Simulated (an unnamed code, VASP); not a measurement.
# ZnSe (Stilleite): VASP beside the unnamed code, part 2 of 2

Wanted: the spread between two codes on one cell, functional and k mesh. The cell is taken from a series of runs on this material, whose earlier steps may have relaxed, scaled, displaced or heated it; both programs get it as it stands.

VASP 6.6.1 and the unnamed code.

So far: Starting point; the unnamed code: zone-centre phonons, PBE.

### Step 3. VASP: zone-centre phonons, PBE

Level of this step: PBE; plane waves and PAW (Zn, Se) (VASP).

The same cell, functional and mesh now go to VASP, with its own data sets.

Lines of VASP's logs that name or quote its potential files are left out.

INCAR reads:

```
SYSTEM = ZnSe
PREC = Accurate
ENCUT = 500
EDIFF = 1E-08
NELM = 120
ISMEAR = 0
SIGMA = 0.01
LREAL = .FALSE.
ALGO = Normal
GGA = PE
NBANDS = 15
LORBIT = 11
LWAVE = .FALSE.
LCHARG = .FALSE.
ISIF = 2
IBRION = 8
LEPSILON = .TRUE.
LASPH = .TRUE.
GGA_COMPAT = .FALSE.
EFERMI = MIDGAP
KPAR = 2
```

POSCAR reads:

```
ZnSe
1.0
    0.0000000000      2.8663145009      2.8663145009
    2.8663145009      0.0000000000      2.8663145009
    2.8663145009      2.8663145009      0.0000000000
Zn Se
1 1
Direct
    0.0000000000      0.0000000000      0.0000000000
    0.7500000000      0.7500000000      0.7500000000
```

KPOINTS reads:

```
Automatic mesh
0
Gamma
12 12 12
0 0 0
```

Potentials, in the order of the species: Zn and Se (PBE family, release 64).

Started as:

```
$ mpirun -np 2 vasp_std
```

Numbers of over 12 decimals in the logs are rounded to 6 here.

The program printed:

```text
[banner, memory and clock lines left out]
running    2 mpi-ranks, on    1 nodes
 distrk:  each k-point on    1 cores,    2 groups
 distr:  one band on    1 cores,    1 groups

 POSCAR found type information on POSCAR ZnSe
 POSCAR found :  2 types and       2 ions
 LDA part: xc-table for (Slater+PW92), standard interpolation
 POSCAR, INCAR and KPOINTS ok, starting setup
 FFT: planning ... GRIDC
 FFT: planning ... GRID_SOFT
 FFT: planning ... GRID
 WAVECAR not read
 entering main loop
       N       E                     dE             d eps       ncg     rms          rms(c)
DAV:   1     0.858209942823E+02    0.85821E+02   -0.86649E+03  2160   0.131E+03
DAV:   2    -0.769343463502E+00   -0.86590E+02   -0.82027E+02  2377   0.257E+02
DAV:   3    -0.627508573405E+01   -0.55057E+01   -0.54800E+01  2678   0.632E+01
DAV:   4    -0.632226704644E+01   -0.47181E-01   -0.47174E-01  2573   0.635E+00
DAV:   5    -0.632249942048E+01   -0.23237E-03   -0.23237E-03  2748   0.405E-01    0.447E+00
DAV:   6    -0.605063813164E+01    0.27186E+00   -0.56923E-01  3169   0.247E+01    0.344E+00
DAV:   7    -0.603279048662E+01    0.17848E-01   -0.15771E-01  2412   0.367E+00    0.146E+00
DAV:   8    -0.603270437075E+01    0.86116E-04   -0.44007E-03  2663   0.632E-01    0.438E-01
DAV:   9    -0.603297766888E+01   -0.27330E-03   -0.10835E-03  2468   0.256E-01    0.688E-02
DAV:  10    -0.603307582468E+01   -0.98156E-04   -0.14647E-04  2609   0.954E-02    0.177E-02
DAV:  11    -0.603308181618E+01   -0.59915E-05   -0.28597E-05  2433   0.385E-02    0.532E-03
DAV:  12    -0.603308300623E+01   -0.11900E-05   -0.27906E-06  2720   0.987E-03    0.330E-03
DAV:  13    -0.603308308393E+01   -0.77702E-07   -0.58244E-07  2398   0.617E-03    0.681E-04
DAV:  14    -0.603308312928E+01   -0.45346E-07   -0.48909E-08  2713   0.242E-03    0.477E-04
DAV:  15    -0.603308313081E+01   -0.15382E-08   -0.50455E-09  1843   0.121E-03
   1 F= -.60330831E+01 E0= -.60330831E+01  d E =0.000000E+00
 Linear response reoptimize wavefunctions to high precision
DAV:   1    -0.603308314270E+01   -0.11887E-07   -0.79403E-10  2046   0.449E-04
DAV:   2    -0.603308314273E+01   -0.28194E-10   -0.15904E-10  1213   0.110E-04
 Linear response G [H, r] |phi>, progress :
  Direction:   1
       N       E                     dE             d eps       ncg     rms
RMM:   1    -0.527152928597E+02   -0.52715E+02    0.15767E+02  3584   0.662E+01
RMM:   2    -0.545320129644E+02   -0.18167E+01   -0.89723E+00  3705   0.215E+01
RMM:   3    -0.546551443129E+02   -0.12313E+00   -0.27289E-01  3849   0.427E+00
RMM:   4    -0.546660262236E+02   -0.10882E-01   -0.14947E-02  4078   0.833E-01
RMM:   5    -0.546664630474E+02   -0.43682E-03    0.42641E-04  4091   0.209E-01
RMM:   6    -0.546666080795E+02   -0.14503E-03    0.61556E-04  4210   0.556E-02
RMM:   7    -0.546666567943E+02   -0.48715E-04    0.27679E-04  4167   0.172E-02
RMM:   8    -0.546666763692E+02   -0.19575E-04    0.99335E-05  3611   0.591E-03
RMM:   9    -0.546666815018E+02   -0.51326E-05   -0.23442E-05  3237   0.242E-03
RMM:  10    -0.546666849651E+02   -0.34633E-05   -0.58587E-05  3037   0.129E-03
RMM:  11    -0.546666852702E+02   -0.30513E-06   -0.52553E-05  2690   0.927E-04
RMM:  12    -0.546666856484E+02   -0.37820E-06   -0.77702E-05  2446   0.787E-04
RMM:  13    -0.546666859399E+02   -0.29143E-06   -0.60210E-05  2166   0.763E-04
RMM:  14    -0.546666857283E+02    0.21161E-06   -0.71951E-05  1997   0.745E-04
RMM:  15    -0.546666855957E+02    0.13255E-06   -0.12485E-04  1831   0.755E-04
 Linear response G [H, r] |phi>, progress :
  Direction:   2
       N       E                     dE             d eps       ncg     rms
RMM:   1    -0.539676563757E+02   -0.53968E+02    0.12821E+02  3570   0.644E+01
RMM:   2    -0.568507910359E+02   -0.28831E+01   -0.78118E+00  3670   0.199E+01
RMM:   3    -0.569406051720E+02   -0.89814E-01   -0.21273E-01  3844   0.379E+00
RMM:   4    -0.569491504789E+02   -0.85453E-02   -0.11659E-02  4085   0.741E-01
RMM:   5    -0.569495884400E+02   -0.43796E-03    0.61426E-04  4057   0.184E-01
RMM:   6    -0.569497241245E+02   -0.13568E-03    0.66515E-04  4174   0.494E-02
RMM:   7    -0.569497768499E+02   -0.52725E-04    0.26148E-04  4123   0.155E-02
RMM:   8    -0.569497923433E+02   -0.15493E-04    0.12603E-04  3565   0.545E-03
RMM:   9    -0.569497978811E+02   -0.55378E-05    0.71204E-05  3203   0.234E-03
RMM:  10    -0.569498007403E+02   -0.28592E-05    0.24280E-05  2978   0.132E-03
RMM:  11    -0.569498007029E+02    0.37366E-07    0.12999E-05  2616   0.986E-04
RMM:  12    -0.569498027072E+02   -0.20042E-05   -0.20599E-05  2361   0.890E-04
RMM:  13    -0.569498031205E+02   -0.41336E-06   -0.31619E-05  2145   0.847E-04
RMM:  14    -0.569498018933E+02    0.12273E-05   -0.13876E-05  1960   0.831E-04
RMM:  15    -0.569498013279E+02    0.56537E-06   -0.35546E-05  1838   0.822E-04
 Linear response G [H, r] |phi>, progress :
  Direction:   3
       N       E                     dE             d eps       ncg     rms
[...]
N       E                     dE             d eps       ncg     rms          rms(c)
RMM:   1    -0.928469024776E+00   -0.92847E+00   -0.39080E+00  3207   0.370E+00
RMM:   2    -0.101262604352E+01   -0.84157E-01   -0.15742E-02  3766   0.716E-01
RMM:   3    -0.101298417919E+01   -0.35814E-03   -0.46218E-04  3790   0.109E-01
[...]
RMM:   5    -0.911977360655E+00   -0.18453E-01   -0.12931E-03 14357   0.229E-01    0.332E-02
RMM:   6    -0.913049769363E+00   -0.10724E-02   -0.35676E-05 14257   0.474E-02    0.197E-02
RMM:   7    -0.914221423797E+00   -0.11717E-02    0.15720E-06 14349   0.255E-02    0.170E-03
RMM:   8    -0.914297563187E+00   -0.76139E-04    0.37740E-06 15028   0.361E-03    0.109E-03
RMM:   9    -0.914287452521E+00    0.10111E-04    0.99874E-07 15102   0.172E-03    0.184E-04
RMM:  10    -0.914296897879E+00   -0.94454E-05   -0.33440E-07 14233   0.360E-04    0.823E-05
RMM:  11    -0.914291949369E+00    0.49485E-05   -0.15798E-07 13159   0.195E-04    0.161E-05
RMM:  12    -0.914291030608E+00    0.91876E-06   -0.62694E-07  9058   0.637E-05    0.427E-06
 change of polarisation eV/A/(eV/A) component  1 :     1.679     0.362     0.205
 dielectric tensor                  component  1 :     7.452     1.389     0.788
 Linear response to external field, progress :
  Direction:   2
       N       E                     dE             d eps       ncg     rms          rms(c)
RMM:   1    -0.811344496204E+00   -0.81134E+00   -0.33808E+00 12220   0.353E+00
RMM:   2    -0.889204255530E+00   -0.77860E-01   -0.15159E-02 14687   0.692E-01    0.142E+00
RMM:   3    -0.859705114017E+00    0.29499E-01   -0.25466E-02 14240   0.852E-01    0.788E-01
RMM:   4    -0.893517536260E+00   -0.33812E-01   -0.31695E-02 14694   0.942E-01    0.166E-01
RMM:   5    -0.911971645686E+00   -0.18454E-01   -0.12764E-03 14359   0.229E-01    0.332E-02
RMM:   6    -0.913052422437E+00   -0.10808E-02   -0.32058E-05 14256   0.475E-02    0.197E-02
RMM:   7    -0.914222040110E+00   -0.11696E-02    0.25293E-07 14344   0.255E-02    0.170E-03
RMM:   8    -0.914298269212E+00   -0.76229E-04    0.35403E-06 15028   0.362E-03    0.109E-03
RMM:   9    -0.914288188793E+00    0.10080E-04    0.97530E-07 15119   0.172E-03    0.184E-04
RMM:  10    -0.914297749999E+00   -0.95612E-05   -0.31163E-07 14249   0.362E-04    0.825E-05
RMM:  11    -0.914292679174E+00    0.50708E-05   -0.14181E-07 13158   0.194E-04    0.160E-05
RMM:  12    -0.914291796198E+00    0.88298E-06   -0.62283E-07  9031   0.638E-05    0.402E-06
 change of polarisation eV/A/(eV/A) component  2 :     0.317     1.679     0.172
 dielectric tensor                  component  2 :     1.217     7.452     0.661
 Linear response to external field, progress :
  Direction:   3
       N       E                     dE             d eps       ncg     rms          rms(c)
RMM:   1    -0.811246607457E+00   -0.81125E+00   -0.33798E+00 12222   0.353E+00
RMM:   2    -0.889194392218E+00   -0.77948E-01   -0.15108E-02 14684   0.692E-01    0.142E+00
RMM:   3    -0.859704746073E+00    0.29490E-01   -0.25503E-02 14239   0.852E-01    0.788E-01
RMM:   4    -0.893521897043E+00   -0.33817E-01   -0.31760E-02 14694   0.942E-01    0.166E-01
RMM:   5    -0.911972670473E+00   -0.18451E-01   -0.12782E-03 14358   0.229E-01    0.332E-02
RMM:   6    -0.913052162909E+00   -0.10795E-02   -0.33443E-05 14254   0.475E-02    0.197E-02
RMM:   7    -0.914221987199E+00   -0.11698E-02    0.14447E-06 14352   0.256E-02    0.170E-03
RMM:   8    -0.914298208374E+00   -0.76221E-04    0.36526E-06 15037   0.362E-03    0.109E-03
RMM:   9    -0.914288165013E+00    0.10043E-04    0.10374E-06 15106   0.172E-03    0.184E-04
RMM:  10    -0.914297633987E+00   -0.94690E-05   -0.29657E-07 14241   0.362E-04    0.822E-05
RMM:  11    -0.914292677653E+00    0.49563E-05   -0.12786E-07 13130   0.195E-04    0.160E-05
RMM:  12    -0.914291778792E+00    0.89886E-06   -0.62104E-07  9047   0.634E-05    0.436E-06
 change of polarisation eV/A/(eV/A) component  3 :     0.259     0.307     1.679
 dielectric tensor                  component  3 :     0.997     1.179     7.452
 Linear response DOF=           2
 Linear response progress:
  Degree of freedom:   1/  2
       N       E                     dE             d eps       ncg     rms          rms(c)
RMM:   1    -0.211692171238E+00   -0.21169E+00   -0.17125E-02 11771   0.194E+00
RMM:   2    -0.210232805903E+00    0.14594E-02   -0.21615E-03 13369   0.332E-01    0.794E-02
RMM:   3    -0.209919910547E+00    0.31290E-03   -0.30497E-05 15076   0.420E-02    0.483E-02
RMM:   4    -0.209487184437E+00    0.43273E-03   -0.21333E-05 15331   0.310E-02    0.261E-03
RMM:   5    -0.209496489689E+00   -0.93053E-05   -0.10086E-06 16140   0.469E-03    0.716E-04
RMM:   6    -0.209491479815E+00    0.50099E-05   -0.59782E-08 16247   0.136E-03    0.423E-04
RMM:   7    -0.209490709736E+00    0.77008E-06   -0.49136E-08 15451   0.667E-04    0.443E-05
RMM:   8    -0.209490722289E+00   -0.12552E-07   -0.22639E-09 16691   0.123E-04    0.247E-05
RMM:   9    -0.209490824564E+00   -0.10228E-06   -0.22453E-10 15944   0.741E-05    0.497E-06
RMM:  10    -0.209490826670E+00   -0.21064E-08    0.17685E-11 15680   0.245E-05    0.329E-06
 first order change of Fermi-energy   0.37452E+00
 force on displaced ion       1 direction 1 :  -5.112   0.000   0.000
 Born effective charge ion    1 direction 1 :   2.108   0.000   0.000
 Linear response progress:
  Degree of freedom:   2/  2
       N       E                     dE             d eps       ncg     rms          rms(c)
RMM:   1    -0.825098352027E-01   -0.82510E-01    0.10645E-01 20170   0.165E+00
RMM:   2    -0.820568078743E-01    0.45303E-03   -0.28849E-03 13211   0.447E-01    0.109E-01
RMM:   3    -0.822949478372E-01   -0.23814E-03   -0.13039E-04 14695   0.891E-02    0.610E-02
RMM:   4    -0.827154565255E-01   -0.42051E-03   -0.46337E-05 14791   0.448E-02    0.758E-03
RMM:   5    -0.827350924113E-01   -0.19636E-04   -0.30717E-06 14854   0.835E-03    0.416E-03
RMM:   6    -0.827258056858E-01    0.92867E-05   -0.31162E-07 14716   0.235E-03    0.145E-03
RMM:   7    -0.827243906968E-01    0.14150E-05   -0.73542E-08 14488   0.986E-04    0.209E-04
RMM:   8    -0.827265799111E-01   -0.21892E-05   -0.58137E-09 15003   0.241E-04    0.547E-05
RMM:   9    -0.827264539316E-01    0.12598E-06   -0.68792E-09 14409   0.135E-04    0.872E-06
RMM:  10    -0.827264010667E-01    0.52865E-07    0.48504E-09 15199   0.288E-05    0.656E-06
RMM:  11    -0.827264278385E-01   -0.26772E-07    0.32874E-09 14151   0.204E-05    0.192E-06
RMM:  12    -0.827264332138E-01   -0.53752E-08    0.61158E-09 10585   0.128E-05    0.219E-07
 first order change of Fermi-energy  -0.37432E+00
 force on displaced ion       2 direction 1 :  -5.073  -0.000  -0.000
 Born effective charge ion    2 direction 1 :  -2.113   0.000   0.000
 Born effective charges drift removed
 Linear response finished
```

OUTCAR, selected parts (step 3):

```text
ion  position               nearest neighbor table
   1  0.000  0.000  0.000-   2 2.48   2 2.48   2 2.48   2 2.48
   2  0.750  0.750  0.750-   1 2.48   1 2.48   1 2.48   1 2.48

  LATTYP: Found a face centered cubic cell.
 ALAT       =     5.7326290018

 Subroutine GETGRP returns: Found 24 space group operations
 (whereof 24 operations were pure point group operations)

The static configuration has the point symmetry T_d .

 Found     72 irreducible k-points:

   k-points           NKPTS =     72   k-points in BZ     NKDIM =     72   number of bands    NBANDS=     15

   dimension x,y,z NGX =    30 NGY =   30 NGZ =   30
   dimension x,y,z NGXF=    60 NGYF=   60 NGZF=   60

   ENCUT  =  500.0 eV  36.75 Ry    6.06 a.u.   7.39  7.39  7.39*2*pi/ulx,y,z

   NELECT =      18.0000    total number of electrons

 k-points in reciprocal lattice and weights: Automatic mesh
   0.00000000  0.00000000  0.00000000       0.001
   0.08333333  0.00000000  0.00000000       0.005
   0.16666667  0.00000000  0.00000000       0.005
   0.25000000  0.00000000  0.00000000       0.005
   0.33333333  0.00000000  0.00000000       0.005
   0.41666667  0.00000000  0.00000000       0.005
   0.50000000  0.00000000  0.00000000       0.002
   0.08333333  0.08333333  0.00000000       0.003
   0.16666667  0.08333333  0.00000000       0.014
[...]
-0.33333333  0.50000000  0.16666667       0.007
  -0.25000000  0.50000000  0.25000000       0.003

 average (electrostatic) potential at core
       1 -37.3040       2 -56.1909

  Total        0.0609053      0.0609053      0.0609053      0.0000000      0.0000000     -0.0000000
  in kB        2.0718791      2.0718791      2.0718791      0.0000000      0.0000000     -0.0000000
  external PRESSURE =       2.0718791 kB  Pullay stress =       0.0000000 kB

  energy-cutoff  :      500.00
  volume of cell :       47.10
      direct lattice vectors                 reciprocal lattice vectors
     0.000000000  2.866314501  2.866314501    -0.174440034  0.174440034  0.174440034
     2.866314501  0.000000000  2.866314501     0.174440034 -0.174440034  0.174440034
     2.866314501  2.866314501  0.000000000     0.174440034  0.174440034 -0.174440034

 POSITION                                       TOTAL-FORCE (eV/Angst)
 -----------------------------------------------------------------------------------
      0.00000      0.00000      0.00000         0.000000     -0.000000      0.000000
      4.29947      4.29947      4.29947        -0.000000      0.000000     -0.000000
 -----------------------------------------------------------------------------------
    total drift:                                0.000000      0.000000      0.000001

 MACROSCOPIC STATIC DIELECTRIC TENSOR (including local field effects in DFT)
 ------------------------------------------------------
           7.452244     0.000000     0.000000
          -0.000000     7.452244     0.000000
          -0.000000    -0.000000     7.452244
 ------------------------------------------------------

 PIEZOELECTRIC TENSOR (including local field effects)  for field in x, y, z        (C/m^2)
          XX          YY          ZZ          XY          YZ          ZX
  --------------------------------------------------------------------------------
  x     0.00000    -0.00000     0.00000     0.00000     0.71505     0.00000
  y     0.00000     0.00000    -0.00000     0.00000    -0.00000     0.71505
  z     0.00000     0.00000     0.00000     0.71505     0.00000     0.00000

 BORN EFFECTIVE CHARGES (including local field effects) (in |e|, cummulative output)
 ---------------------------------------------------------------------------------
 ion    1
    1     2.11076     0.00000     0.00000
    2     0.00000     2.11076     0.00000
    3    -0.00000     0.00000     2.11076
 ion    2
    1    -2.11076     0.00000     0.00000
    2     0.00000    -2.11076     0.00000
    3     0.00000     0.00000    -2.11076

 Eigenvectors and eigenvalues of the dynamical matrix
 ----------------------------------------------------

   1 f  =    5.899708 THz    37.068958 2PiTHz  196.793071 cm-1    24.399220 meV
             X         Y         Z           dx          dy          dz
      0.000000  0.000000  0.000000    -0.000000   -0.000000   -0.740868
      4.299472  4.299472  4.299472    -0.000000   -0.000000    0.671651

   2 f  =    5.899708 THz    37.068958 2PiTHz  196.793071 cm-1    24.399220 meV
             X         Y         Z           dx          dy          dz
      0.000000  0.000000  0.000000     0.000000   -0.740868    0.000000
      4.299472  4.299472  4.299472    -0.000000    0.671651    0.000000

   3 f  =    5.899708 THz    37.068958 2PiTHz  196.793071 cm-1    24.399220 meV
             X         Y         Z           dx          dy          dz
      0.000000  0.000000  0.000000     0.740868    0.000000    0.000000
      4.299472  4.299472  4.299472    -0.671651    0.000000    0.000000

   4 f/i=    0.011150 THz     0.070060 2PiTHz    0.371938 cm-1     0.046114 meV
             X         Y         Z           dx          dy          dz
      0.000000  0.000000  0.000000     0.073645   -0.644967   -0.172364
      4.299472  4.299472  4.299472     0.081235   -0.711434   -0.190126

   5 f/i=    0.011150 THz     0.070060 2PiTHz    0.371938 cm-1     0.046114 meV
             X         Y         Z           dx          dy          dz
      0.000000  0.000000  0.000000    -0.320305    0.118011   -0.578440
      4.299472  4.299472  4.299472    -0.353314    0.130173   -0.638052

   6 f/i=    0.011150 THz     0.070060 2PiTHz    0.371938 cm-1     0.046114 meV
             X         Y         Z           dx          dy          dz
      0.000000  0.000000  0.000000     0.585744    0.145623   -0.294639
      4.299472  4.299472  4.299472     0.646108    0.160631   -0.325004

 MACROSCOPIC STATIC DIELECTRIC TENSOR IONIC CONTRIBUTION
 ------------------------------------------------------
           3.361505     0.000000    -0.000000
           0.000000     3.361505    -0.000000
          -0.000000    -0.000000     3.361505
 ------------------------------------------------------

 ELASTIC MODULI CONTR FROM IONIC RELAXATION (kBar)
 Direction    XX          YY          ZZ          XY          YZ          ZX
 --------------------------------------------------------------------------------
 XX          -0.0000      0.0000      0.0000     -0.0000     -0.0000     -0.0000
 YY           0.0000     -0.0000      0.0000      0.0000     -0.0000      0.0000
 ZZ           0.0000      0.0000     -0.0000     -0.0000      0.0000      0.0000
 XY          -0.0000      0.0000     -0.0000   -136.1413      0.0000      0.0000
 YZ          -0.0000     -0.0000      0.0000      0.0000   -136.1413      0.0000
 ZX          -0.0000      0.0000      0.0000      0.0000      0.0000   -136.1413
 --------------------------------------------------------------------------------

 PIEZOELECTRIC TENSOR IONIC CONTR  for field in x, y, z        (C/m^2)
          XX          YY          ZZ          XY          YZ          ZX
  --------------------------------------------------------------------------------
  x    -0.00000    -0.00000     0.00000     0.00000    -0.63655     0.00000
  y    -0.00000     0.00000     0.00000     0.00000     0.00000    -0.63655
  z    -0.00000     0.00000    -0.00000    -0.63655     0.00000     0.00000
```

The dielectric response converges more slowly with the mesh than energies do, so tensor and charges may still move on a finer one.

### Step 4. Differences

Known differences besides the potentials themselves: fixed occupations in the unnamed code, narrow Gaussian smearing in VASP; VASP's response is taken on the typed mesh, the unnamed code refines its own for the field response alone; the data sets hold 28 valence electrons in the unnamed code (on its PAW soft_1 files) and 18 in VASP; the cutoff is 420 eV in the unnamed code and 500 eV in VASP. Total energies have different zeros and are not compared.

The two programs side by side:

```csv
quantity,unnamed code,VASP,difference
ε∞ xx,7.36,7.45,-1.22 %
ε∞ yy,7.36,7.45,-1.22 %
ε∞ zz,7.36,7.45,-1.22 %
Born charge of Zn1 (mean of the diagonal) (e),2.10,2.11,-0.01
Born charge of Se2 (mean of the diagonal) (e),-2.10,-2.11,+0.01
optical mode 1 to 3 (cm⁻¹),194.6,196.8,-1.09 %
```

Modes are paired by rising frequency, not by their patterns, so a pair may set unlike modes beside each other; they are those without the splitting of longitudinal modes.

### Step 5. Summary of results

- r.m.s. difference of the optical zone-centre modes, each program's sorted by frequency (zone-centre phonons, PBE): 2.2 cm⁻¹
- difference in ε∞ xx (zone-centre phonons, PBE): -1.2 %

The r.m.s. difference of the optical zone-centre modes, each program's sorted by frequency is 2.2 cm⁻¹ (zone-centre phonons, PBE). The data sets hold unlike numbers of valence electrons (28 in the unnamed code and 18 in VASP), so part of the differences may come from the potentials. Among the rows given in per cent, the largest difference of the zone-centre phonons, PBE pair is in ε∞ xx, -1.2 %. How closely two codes agree says nothing of how well the functional describes the real material.

[Lines on the potential files, build, host, timing and source positions are cut from VASP's logs without a mark.]

[Logs are printed without paths, hosts, clocks, repeated set-up lines and the standing remarks that a program may print on its own settings, such as how far it seeks lower states.]

[Hosts, paths, dates, database ids (printed as entryN), source tags and the programs' standing remarks are cut or masked in the printed files.]

[VASP runs that did not converge can be left out without a line of their own.]
